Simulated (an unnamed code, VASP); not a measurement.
# Cross-check of CuF2 between VASP and the unnamed code, part 2 of 3

Wanted: the spread between two codes on one cell, functional and k mesh. The cell is taken from a series of VASP runs on this material, whose earlier steps may have relaxed, scaled or displaced it; both programs get it as it stands.

VASP 6.6.1 and the unnamed code.

So far. Step 2 (VASP: single point, PBEsol): The run ends at a pressure of -1.37 GPa, with forces up to 0.23 eV/Å.

### Step 3. The unnamed code: single point, PBEsol

Level of this step: the unnamed code beside VASP: Kohn-Sham DFT, plane waves, PBEsol (unnamed code).

The unnamed code runs on its default PAW (the set named soft_2) files.

The same cell, functional, mesh and smearing now go to the unnamed code, which takes its cutoff from its data sets.

The input, input.yaml:

```yaml
crystal:
  lattice:
    - [3.32, 0.0, 0.0]
    - [0.0, 4.54, 0.0]
    - [-2.7868682953, 0.0, 4.5589330534]
  atoms:
    - { symbol: Cu, position: [0.0, 0.5, 0.5], spin: 0.72 }
    - { symbol: Cu, position: [0.0, 0.0, 0.0], spin: -0.72 }
    - { symbol: F, position: [0.256, 0.2, 0.8] }
    - { symbol: F, position: [0.744, 0.7, 0.7] }
    - { symbol: F, position: [0.744, 0.8, 0.2] }
    - { symbol: F, position: [0.256, 0.3, 0.3] }
hamiltonian:
  xc: pbesol
  pseudopotentials: { kind: paw }
magnetization:
  spin_polarized: true
kpoints:
  mp_grid: { grid: [8, 6, 6] }
scf:
  occupations: { method: gaussian, width: 0.03 }
  n_extra_bands: 7
output:
  forces: true
  stress: true
  eigenvalues: true
```

On the command line:

```console
dft run input.yaml --threads 4 --pin off --max-ram 9216MiB --backend cpu --events-out ev --progress --plain --runs-dir out
```

Numbers of over 12 decimals in the logs are rounded to 6 here.

The program printed:

```text
scf.n_extra_bands = 7 over 33 filled bands (N_el = 66.0): the run solves 40 bands
Engine: dft, aarch64-unknown-linux-gnu
Pseudopotentials: kind: paw
Pseudopotential: Cu, paw, valence charge 19, recommended cutoff 420 eV (normal), Cu.paw
Pseudopotential: F, paw, valence charge 7, recommended cutoff 420 eV (normal), F.paw
Functional definition: PBEsol
  exchange = pbesol_x
  correlation = pbesol_c
Crystal: 6 atoms, lattice volume = 68.716 Å³
Basis set: ecut = 420 eV, 1353 PW (Γ), exchange–correlation on 48×64×72 points (8 copies of the dense FFT grid, shifted against one another)
Bands: 40, of which v1, the nominal top of the filled ones, is band 33 counted from 1 (32 counted from 0)
Symmetry: 2 space group operations
Space group: P-1 (ITA 2), of the structure as read, at distance tolerance 4.1e-5 Å
Magnetic group: BNS 14.79 (UNI 86), of the structure as read, at distance tolerance 4.1e-5 Å
k-points: 148 of 288
Non-local potential: Cu, projectors of the file, l = 0: 3, l = 1: 2, l = 2: 3, l = 3: 1
Non-local potential: F, projectors of the file, l = 0: 2, l = 1: 2, l = 2: 1
PAW form: soft (Blöchl's): semilocal exchange-correlation on the pseudo side does not see the compensation charge
PAW frozen core: Cu, regenerated for the run's functional, and the local potential with it (the file was generated under x = pbe(κ = 0.804, μ = 0.219515), c = pbe(β = 0.066725))
PAW frozen core: F, regenerated for the run's functional, and the local potential with it (the file was generated under x = pbe(κ = 0.804, μ = 0.219515), c = pbe(β = 0.066725))
PAW one-centre angular grid: Cu, 590 points (default); XC on 64 Gauss nodes
PAW one-centre angular grid: F, 110 points (default); XC on 64 Gauss nodes
Initial density: superposition of atomic densities (chi_scale 0.1, normalization cell, long waves kept (reshape's long-wave potential 0.01 eV rms))
Starting moments: Σ|m| = 1.44 μB on 2 of 6 sites
Starting magnetic order: altermagnet, d-wave, bulk spin-momentum locking; spin-degenerate plane through Γ normal to [0 1 0] of the run's lattice
Initial wavefunctions: pseudopotential atomic-orbital guess
Functional: x = pbesol(κ = 0.804, μ = 0.123457), c = pbesol(β = 0.046)
SCF iter   1: F=—  HF=-16384.568124 eV  |F-HF|=—  |Δ(HF+E_count)|=         —  Δρ=1.47e-1 (↑1.47e-1 ↓1.47e-1)  dr2=3.75e1  dr2_m=2.00e0  M=0.000 μB ∫|m|=0.215 μB  β_m=0.30  ethr=3.10e-3  ⟨swp⟩=5.9  Hψ=44736  notcnv=0
preconditioner: auto → Kerker (q_TF=auto, 2.710 Å⁻¹)  [metal: Δε(μ)=0.004 eV  Ē_g=15.524 eV  σ=0.030 eV  W_gap=0.07  n_scr=22 (ndim 8)  ℏωp=31.7 eV  f_vac=0.126  D(μ)=6.35/eV (n_scr^D=74)]
spin=Collinear: Kerker preconditioning applied to the charge; magnetization (m = ρ↑ − ρ↓) channel mixes plain (no charge-response kernel on spin).
SCF iter   2: F=—  HF=-16377.045375 eV  |F-HF|=—  |Δ(HF+E_count)|=    7.52e0  Δρ=4.10e-2 (↑4.10e-2 ↓4.09e-2)  dr2=2.20e0  dr2_m=3.37e-1  M=0.000 μB ∫|m|=0.626 μB  β_m=0.30  ethr=3.10e-3  ⟨swp⟩=3.1  Hψ=26933  notcnv=0  defer=578
SCF iter   3: F=—  HF=-16376.515562 eV  |F-HF|=—  |Δ(HF+E_count)|=   5.30e-1  Δρ=2.31e-2 (↑2.31e-2 ↓2.31e-2)  dr2=6.55e-1  dr2_m=8.76e-2  M=-0.000 μB ∫|m|=0.773 μB  β_m=0.30  ethr=3.10e-3  ⟨swp⟩=2.1  Hψ=18341  notcnv=0  defer=580
SCF iter   4: F=—  HF=-16376.702422 eV  |F-HF|=—  |Δ(HF+E_count)|=   1.87e-1  Δρ=1.50e-2 (↑1.50e-2 ↓1.50e-2)  dr2=1.87e-1  dr2_m=4.40e-2  M=0.000 μB ∫|m|=0.977 μB  β_m=1.00  ethr=9.92e-4  ⟨swp⟩=3.0  Hψ=25229  notcnv=0  defer=584
SCF iter   5: F=—  HF=-16376.867609 eV  |F-HF|=—  |Δ(HF+E_count)|=   1.65e-1  Δρ=1.21e-2 (↑1.21e-2 ↓1.18e-2)  dr2=1.32e-1  dr2_m=3.23e-2  M=-0.001 μB ∫|m|=1.158 μB  β_m=1.00  ethr=2.84e-4  ⟨swp⟩=2.5  Hψ=22100  notcnv=0  defer=580
SCF iter   6: F=—  HF=-16376.879780 eV  |F-HF|=—  |Δ(HF+E_count)|=   1.22e-2  Δρ=7.50e-3 (↑6.31e-3 ↓7.50e-3)  dr2=4.60e-2  dr2_m=1.21e-2  M=0.004 μB ∫|m|=1.272 μB  β_m=1.00  ethr=1.99e-4  ⟨swp⟩=2.0  Hψ=12752  notcnv=0  defer=580
SCF iter   7: F=—  HF=-16376.889049 eV  |F-HF|=—  |Δ(HF+E_count)|=   9.27e-3  Δρ=5.56e-3 (↑5.56e-3 ↓1.35e-3)  dr2=1.66e-2  dr2_m=5.27e-3  M=-0.012 μB ∫|m|=1.345 μB  β_m=1.00  ethr=6.96e-5  ⟨swp⟩=2.4  Hψ=15451  notcnv=0  defer=580
SCF iter   8: F=—  HF=-16376.907481 eV  |F-HF|=—  |Δ(HF+E_count)|=   1.84e-2  Δρ=2.90e-3 (↑2.67e-3 ↓2.90e-3)  dr2=1.83e-3  dr2_m=3.89e-3  M=-0.000 μB ∫|m|=1.403 μB  β_m=0.30  ethr=2.51e-5  ⟨swp⟩=2.0  Hψ=15276  notcnv=0  defer=572
Mixer restart at iter 8: flushing history
spin-set hold released at iteration 8 (site moments contracting): the magnetisation degrees of freedom join the quasi-Newton model from the next iteration; the mixer history was flushed
SCF iter   9: F=—  HF=-16376.929154 eV  |F-HF|=—  |Δ(HF+E_count)|=   2.17e-2  Δρ=3.58e-3 (↑3.58e-3 ↓3.35e-3)  dr2=1.59e-3  dr2_m=6.80e-3  M=-0.001 μB ∫|m|=1.440 μB  β_m=0.41  ethr=2.78e-6  ⟨swp⟩=2.0  Hψ=21524  notcnv=0  defer=572
SCF iter  10: F=—  HF=-16376.960658 eV  |F-HF|=—  |Δ(HF+E_count)|=   3.15e-2  Δρ=4.21e-3 (↑1.59e-3 ↓4.21e-3)  dr2=1.26e-2  dr2_m=2.10e-3  M=0.001 μB ∫|m|=1.521 μB  β_m=0.54  ethr=2.41e-6  ⟨swp⟩=2.0  Hψ=22520  notcnv=0  defer=572
SCF iter  11: F=—  HF=-16376.961632 eV  |F-HF|=—  |Δ(HF+E_count)|=   9.75e-4  Δρ=3.46e-3 (↑3.46e-3 ↓2.00e-3)  dr2=1.31e-2  dr2_m=6.40e-4  M=-0.000 μB ∫|m|=1.561 μB  β_m=0.47  ethr=2.41e-6  ⟨swp⟩=2.3  Hψ=22769  notcnv=0  defer=572
SCF iter  12: F=—  HF=-16376.961039 eV  |F-HF|=—  |Δ(HF+E_count)|=   5.93e-4  Δρ=1.81e-3 (↑1.81e-3 ↓4.28e-4)  dr2=2.17e-3  dr2_m=3.42e-4  M=-0.000 μB ∫|m|=1.557 μB  β_m=0.47  ethr=2.41e-6  ⟨swp⟩=2.0  Hψ=23627  notcnv=0  defer=580
SCF iter  13: F=—  HF=-16376.960874 eV  |F-HF|=—  |Δ(HF+E_count)|=   1.65e-4  Δρ=6.57e-4 (↑6.57e-4 ↓1.12e-4)  dr2=2.12e-4  dr2_m=7.33e-5  M=-0.000 μB ∫|m|=1.553 μB  β_m=0.67  ethr=2.41e-6  ⟨swp⟩=2.0  Hψ=13750  notcnv=0  defer=580
SCF iter  14: F=—  HF=-16376.960878 eV  |F-HF|=—  |Δ(HF+E_count)|=   3.73e-6  Δρ=1.12e-4 (↑8.25e-5 ↓1.12e-4)  dr2=1.97e-5  dr2_m=8.01e-7  M=-0.000 μB ∫|m|=1.554 μB  β_m=0.77  ethr=3.21e-7  ⟨swp⟩=1.5  Hψ=12475  notcnv=0  defer=580
SCF iter  15: F=—  HF=-16376.960867 eV  |F-HF|=—  |Δ(HF+E_count)|=   1.10e-5  Δρ=3.40e-5 (↑3.40e-5 ↓2.42e-5)  dr2=2.09e-6  dr2_m=2.15e-7  M=0.000 μB ∫|m|=1.554 μB  β_m=0.89  ethr=2.98e-8  ⟨swp⟩=2.0  Hψ=13257  notcnv=0  defer=580
SCF iter  16: F=—  HF=-16376.960868 eV  |F-HF|=—  |Δ(HF+E_count)|=   1.38e-6  Δρ=2.30e-5 (↑2.30e-5 ↓1.75e-5)  dr2=1.10e-6  dr2_m=1.64e-8  M=0.000 μB ∫|m|=1.554 μB  β_m=0.94  ethr=3.17e-9  ⟨swp⟩=2.6  Hψ=17482  notcnv=0  defer=580
SCF iter  17: F=-16376.960869 eV  HF=-16376.960869 eV  |F-HF|=4.41e-9  |Δ(HF+E_count)|=   1.72e-7  Δρ=6.37e-6 (↑6.37e-6 ↓5.02e-6)  dr2=6.09e-8  dr2_m=1.41e-9  M=-0.000 μB ∫|m|=1.554 μB  ethr=1.52e-10  ⟨swp⟩=9.0  Hψ=55516  notcnv=0
SCF 1 converged in 17 iterations: F = -16376.960869 eV  dr2 = 6.09e-8
  greatest PAW one-centre occupation: 1.000 electrons in one spin orbital (limit 2), on the Cu atom at site 1 (counted from 0), in its partial waves of l = 0
SCF converged after 17 iterations
Magnetization: -0.0000 μB (33.0000 up, 33.0000 down)
Absolute magnetization: 1.5414 μB (∫|ρ↑−ρ↓|, with the PAW one-centre terms)
Spin contamination: 0.8026 ħ² per cell (⟨S²⟩ above its minimum at these occupations)
Per-site moments (μB) at R_I (Å): [(0.591142, 0.786599), (-0.591146, 0.786599), (0.000611136, 0.786599), (-0.000610261, 0.786599), (0.000611136, 0.786599), (-0.000610261, 0.786599)]
Free energy (F): -16376.960869 eV
Harris-Foulkes:  -16376.960869 eV  (|F-HF|=4.41e-9)
Internal energy: -16376.960867 eV  (E = F + TS)
E sigma→0 (E₀):  -16376.960868 eV
Entropy (-TS):   -0.000002 eV (-0.000 meV/atom)
Fermi energy:    6.227808 eV
--- Per-component energies (eV) ---
  E_band       = -1189.195889
  E_kinetic    = 1411.356341
  E_local      = -12630.143834  (includes V_loc(G=0)·N_el)
  E_nonlocal   = 1084.658871
  E_hartree    = 5365.483915
  E_xc         = -485.812573
  E_vxc        = -627.522497  (∫ρ·V_xc dr)
  E_paw        = -4026.250852  (= ΣΔE_a)
  E_vpaw       = -1158.514920  (= ΣTr[D̂ρ^β])
  E_aug_tail   = 0.008641  (compensation charges beyond the density's cutoff)
  E_ewald      = -7096.843550
  E_core_change = 0.582175  (= ΣΔE_core)
  E_smearing   = -0.000002  (= −TS)
  E_closure    = 0.000000  (closes the sum)
  Σ components = -16376.960869   (vs F -16376.960869, Δ=0.00e0)
--- Forces (eV/Å), atoms counted from 1 ---
  atom   1  Cu     0.00000000     0.00000000     0.00000000
  atom   2  Cu     0.00000000     0.00000000     0.00000000
  atom   3  F     -0.05096531     0.16549211    -0.16800136
  atom   4  F      0.05095598     0.16555898     0.16806615
  atom   5  F      0.05096531    -0.16549211     0.16800136
  atom   6  F     -0.05095598    -0.16555898    -0.16806615
  max |Σ_I F_I| component: 0.00e0 eV/Å
--- Stress (GPa, compression-positive) ---
        0.216223       0.000058       0.706553
        0.000033      -0.877183      -0.000031
        0.706538      -0.000028      -1.075235
  P = ⅓ Tr σ = -0.5787 GPa (-5.787 kbar)
--- Band table (eV; the first three rows and the last of 296) ---
  k-point 0 ↑: bands = [... 29 lower, 5.0085, 5.2658, 5.8290, 6.1654, 7.0300, 9.3531, 14.7022, 14.8275, ... 3 higher]
  k-point 1 ↑: bands = [... 29 lower, 5.0311, 5.2236, 5.7821, 6.1298, 6.9565, 9.7336, 14.2579, 14.8653, ... 3 higher]
  k-point 2 ↑: bands = [... 29 lower, 5.1127, 5.1934, 5.6730, 6.0303, 6.7782, 10.6963, 13.1760, 15.2863, ... 3 higher]
  k-point 147 ↓: bands = [... 29 lower, 4.9894, 5.0986, 5.2169, 6.1334, 6.8369, 14.6930, 14.7862, 15.3332, ... 3 higher]
```

Run time: 15 s. Hardware: 4 threads of Arm Neoverse V2, shared host; peak memory 0.77 GiB; 59 s of CPU time.

In the SCF lines HF is the Harris–Foulkes energy and dr2 the Hartree energy of the density residual, in eV; the loop may stop once dr2 is under the threshold and the program's other checks hold. Hψ counts applications of the Hamiltonian.

The run ends at a pressure of -0.58 GPa, with forces up to 0.24 eV/Å.

### Step 4. Comparison

Known differences besides the potentials themselves: the data sets hold 66 valence electrons in the unnamed code (default PAW (the set named soft_2) files) and 50 in VASP; the cutoff is 420 eV in the unnamed code and 480 eV in VASP; the unnamed code makes its cores anew for this functional, VASP keeps those of its PBE data sets; site moments are counted in spheres of each program's own size. Total energies have different zeros and are not compared.

Compared:

| quantity | unnamed code | VASP | difference |
| --- | --- | --- | --- |
| pressure (GPa) | -0.58 | -1.37 | +0.79 |
| pressure without the unnamed code's Pulay correction (GPa) | -1.39 | -1.37 | -0.02 |
| gap on the k mesh (eV) | 0.125 | 0.105 | +0.019 |
| moment on Cu1 (μB) | 0.59 | 0.58 | +0.01 |
| moment on Cu2 (μB) | -0.59 | -0.58 | -0.01 |

Forces (eV/Å; atoms numbered as in POSCAR):

| atom | unnamed code x, y, z | VASP x, y, z |
| --- | --- | --- |
| Cu1 | 0.000, 0.000, 0.000 | 0.000, 0.000, 0.000 |
| Cu2 | 0.000, 0.000, 0.000 | 0.000, 0.000, 0.000 |
| F3 | -0.051, 0.165, -0.168 | -0.004, 0.158, -0.160 |
| F4 | 0.051, 0.166, 0.168 | 0.004, 0.158, 0.160 |
| F5 | 0.051, -0.165, 0.168 | 0.004, -0.158, 0.160 |
| F6 | -0.051, -0.166, -0.168 | -0.004, -0.158, -0.160 |

The forces differ by 23 meV/Å r.m.s., which is 21.6 % of the r.m.s. force of 0.11 eV/Å (both taken over all components). A gap on the mesh is an upper bound, since the band edges may lie between its points. The unnamed code's pressure holds a Pulay correction of 0.81 GPa; VASP's holds none.

### Step 5. Further runs

Further runs change the set-up of one program: the unnamed code's method, potentials or start, or VASP's data sets, cutoff or form of LDA. The table gives the unnamed code less VASP for each quantity, since a change that brings one quantity closer may part another. Site moments also change with the sphere that a data set brings.

| run | r.m.s. force difference (meV/Å) | pressure (GPa) | gap on the k mesh (eV) | pressure without the unnamed code's Pulay correction (GPa) | moment on Cu1 (μB) | moment on Cu2 (μB) |
| --- | --- | --- | --- | --- | --- | --- |
| as above | 23 | 0.79 | 0.019 | -0.020 | 0.0080 | -0.0080 |
| cores kept as stored | 22 | 0.81 | 0.019 | 0.029 | 0.0080 | -0.0080 |
| unnamed code's larger PAW set (cutoff 1300 eV) | 23 | 0.78 | 0.037 |  | 0.012 | -0.012 |
| norm-conserving potentials (cutoff 1252 eV) | 11 | 0.72 | -0.0086 |  | 0.015 | -0.015 |

Wall times of the further runs, in the table's order: the unnamed code 18 s, the unnamed code 62 s and the unnamed code 47 s, on 4 threads of Arm Neoverse V2, shared host.

### Step 6. VASP: single point, PBE

A single point gives forces, pressure and levels at one fixed geometry, so differences don't come from the geometry; what else differs is listed under the comparison.

The input, INCAR:

```
SYSTEM = CuF2
PREC = Accurate
ENCUT = 480
EDIFF = 1E-07
NELM = 200
ISMEAR = 0
SIGMA = 0.03
LREAL = .FALSE.
ALGO = Normal
GGA = PE
NBANDS = 34
ISPIN = 2
MAGMOM = 0.72 -0.72 0 0 0 0
LASPH = .TRUE.
LMAXMIX = 4
LORBIT = 11
LWAVE = .FALSE.
LCHARG = .FALSE.
KPAR = 8
```

The input, POSCAR:

```
CuF2
1.0
    3.3200000000      0.0000000000      0.0000000000
    0.0000000000      4.5400000000      0.0000000000
   -2.7868682953      0.0000000000      4.5589330534
Cu F
2 4
Direct
    0.0000000000      0.5000000000      0.5000000000
    0.0000000000      0.0000000000      0.0000000000
    0.2560000000      0.2000000000      0.8000000000
    0.7440000000      0.7000000000      0.7000000000
    0.7440000000      0.8000000000      0.2000000000
    0.2560000000      0.3000000000      0.3000000000
```

The input, KPOINTS:

```
Automatic mesh
0
Gamma
8 6 6
0 0 0
```

The projector-augmented-wave data sets are Cu and F (PBE family, release 64).

On the command line:

```console
mpirun -np 8 vasp_std
```

The program printed:

```text
[banner, memory and clock lines left out]
running    8 mpi-ranks, on    1 nodes
[...]
[... a notice as in an earlier step ...]

 LDA part: xc-table for (Slater+PW92), standard interpolation
 POSCAR, INCAR and KPOINTS ok, starting setup
[...]
entering main loop
       N       E                     dE             d eps       ncg     rms          rms(c)
DAV:   1     0.610972935604E+03    0.61097E+03   -0.23587E+04 14632   0.197E+03
DAV:   2     0.560871248752E+02   -0.55489E+03   -0.50879E+03 15032   0.478E+02
DAV:   3    -0.259480718282E+02   -0.82035E+02   -0.78874E+02 16200   0.203E+02
DAV:   4    -0.293554320012E+02   -0.34074E+01   -0.33817E+01 19236   0.451E+01
[...]
DAV:  15    -0.237316126111E+02   -0.79669E-05   -0.43096E-05 20254   0.737E-02    0.117E-02
DAV:  16    -0.237316125491E+02    0.62020E-07   -0.28930E-06 22758   0.468E-02    0.446E-03
DAV:  17    -0.237316125686E+02   -0.19522E-07   -0.46547E-07 13242   0.132E-02
   1 F= -.23731613E+02 E0= -.23731613E+02  d E =-.163709E-10  mag=    -0.0000
```

From OUTCAR (step 6):

```text
  Total        2.4413792      1.8650864      1.7968338      0.0000000      0.0000000     -0.2741313
  in kB       56.9231165     43.4862932     41.8949185      0.0000000      0.0000000     -6.3916365
  external PRESSURE =      47.4347760 kB  Pullay stress =       0.0000000 kB

 POSITION                                       TOTAL-FORCE (eV/Angst)
 -----------------------------------------------------------------------------------
     -1.39343      2.27000      2.27947         0.000000      0.000000      0.000000
      0.00000      0.00000      0.00000         0.000000      0.000000      0.000000
     -1.37957      0.90800      3.64715         0.103925      0.159966     -0.160374
      0.51927      3.17800      3.19125        -0.103925      0.159966      0.160374
      1.91271      3.63200      0.91179        -0.103925     -0.159966      0.160374
      0.01386      1.36200      1.36768         0.103925     -0.159966     -0.160374
 -----------------------------------------------------------------------------------
    total drift:                                0.000000      0.000000     -0.000000

  FREE ENERGIE OF THE ION-ELECTRON SYSTEM (eV)
  ---------------------------------------------------
  free  energy   TOTEN  =       -23.7316125686 eV

  energy  without entropy=      -23.7316125686  energy(sigma->0) =      -23.73161257

 magnetization (x)
# of ion       s       p       d       tot
------------------------------------------
    1       -0.004  -0.004   0.622   0.614
    2        0.004   0.004  -0.622  -0.614
    3        0.000   0.000   0.000   0.001
    4       -0.000  -0.000   0.000  -0.001
    5        0.000   0.000   0.000   0.001
    6       -0.000  -0.000   0.000  -0.001
--------------------------------------------------
tot          0.000   0.000   0.000   0.000

[... 2 parts as in an earlier step ...]

[... 1 further part left out ...]
[key lines of the parts left out:]
E-fermi :   1.7304
```

The run ends at a pressure of 4.74 GPa, with forces up to 0.25 eV/Å.

### Step 7. The unnamed code: single point, PBE

The same cell, functional, mesh and smearing now go to the unnamed code, which takes its cutoff from its data sets.

The cell is taken from a series of VASP runs on this material, whose earlier steps may have relaxed, scaled or displaced it; both programs get it as it stands.

input.yaml, as its differences from that of step 3:

```diff
@@ -13,3 +13,3 @@
 hamiltonian:
-  xc: pbesol
+  xc: pbe
   pseudopotentials: { kind: paw }
```

On the command line:

```console
dft run input.yaml --threads 4 --pin off --max-ram 9216MiB --backend cpu --events-out ev --progress --plain --runs-dir out
```

The program printed:

```text
[...]
Crystal: 6 atoms, lattice volume = 68.716 Å³
Basis set: ecut = 420 eV, 1353 PW (Γ), exchange–correlation on 48×64×72 points (8 copies of the dense FFT grid, shifted against one another)
Bands: 40, of which v1, the nominal top of the filled ones, is band 33 counted from 1 (32 counted from 0)
Symmetry: 2 space group operations
[...]
k-point 1 ↑: bands = [... 29 lower, 5.1574, 5.3091, 5.8814, 6.2534, 7.1703, 10.0065, 14.5534, 15.1875, ... 3 higher]
  k-point 2 ↑: bands = [... 29 lower, 5.2175, 5.2908, 5.7738, 6.1572, 7.0085, 10.9639, 13.4524, 15.5998, ... 3 higher]
  k-point 147 ↓: bands = [... 29 lower, 5.0832, 5.1952, 5.3361, 6.2383, 7.0579, 14.9301, 15.0355, 15.6463, ... 3 higher]
[key lines of the parts left out:]
SCF converged after 15 iterations
Magnetization: 0.0000 μB (33.0000 up, 33.0000 down)
Free energy (F): -16481.689886 eV
Fermi energy:    6.418643 eV
P = ⅓ Tr σ = 5.4752 GPa (54.752 kbar)
```

The job ended after 15 s (4 threads; peak memory 0.77 GiB).

The run ends at a pressure of 5.48 GPa, with forces up to 0.24 eV/Å.

### Step 8. Comparison

The two programs side by side:

| quantity | unnamed code | VASP | difference |
| --- | --- | --- | --- |
| pressure (GPa) | 5.48 | 4.74 | +0.73 |
| pressure without the unnamed code's Pulay correction (GPa) | 4.72 | 4.74 | -0.02 |
| gap on the k mesh (eV) | 0.259 | 0.238 | +0.021 |
| moment on Cu1 (μB) | 0.62 | 0.61 | +0.01 |
| moment on Cu2 (μB) | -0.62 | -0.61 | -0.01 |

Forces (eV/Å; atoms numbered as in POSCAR):

| atom | unnamed code x, y, z | VASP x, y, z |
| --- | --- | --- |
| Cu1 | 0.000, 0.000, 0.000 | 0.000, 0.000, 0.000 |
| Cu2 | 0.000, 0.000, 0.000 | 0.000, 0.000, 0.000 |
| F3 | 0.055, 0.168, -0.169 | 0.104, 0.160, -0.160 |
| F4 | -0.055, 0.168, 0.169 | -0.104, 0.160, 0.160 |
| F5 | -0.055, -0.168, 0.169 | -0.104, -0.160, 0.160 |
| F6 | 0.055, -0.168, -0.169 | 0.104, -0.160, -0.160 |

The forces differ by 24 meV/Å r.m.s., which is 20.2 % of the r.m.s. force of 0.12 eV/Å (both taken over all components). A gap on the mesh is an upper bound, since the band edges may lie between its points. The unnamed code's pressure holds a Pulay correction of 0.76 GPa; VASP's holds none.

### Step 9. Other set-ups

Further runs change the set-up of one program: the unnamed code's method, potentials or start, or VASP's data sets, cutoff or form of LDA. The table gives the unnamed code less VASP for each quantity, since a change that brings one quantity closer may part another. Site moments also change with the sphere that a data set brings.

| run | r.m.s. force difference (meV/Å) | pressure (GPa) | gap on the k mesh (eV) | moment on Cu1 (μB) | moment on Cu2 (μB) |
| --- | --- | --- | --- | --- | --- |
| as above | 24 | 0.73 | 0.021 | 0.0060 | -0.0060 |
| unnamed code's larger PAW set (cutoff 1300 eV) | 23 | 0.74 | 0.042 | 0.011 | -0.011 |
| norm-conserving potentials (cutoff 1320 eV) | 6.0 | 0.86 | -0.015 | 0.0090 | -0.0090 |

Wall times of the further runs, in the table's order: the unnamed code 65 s and the unnamed code 60 s, on 4 threads of Arm Neoverse V2, shared host.

(Continued in part 3 of 3.)

[Lines on the potential files, build, host, timing and source positions are cut from VASP's logs without a mark.]

[Logs are printed without paths, hosts, clocks, repeated set-up lines and the standing remarks that a program may print on its own settings, such as how far it seeks lower states.]

[Hosts, paths, dates, database ids (printed as entryN), source tags and the programs' standing remarks are cut or masked in the printed files.]
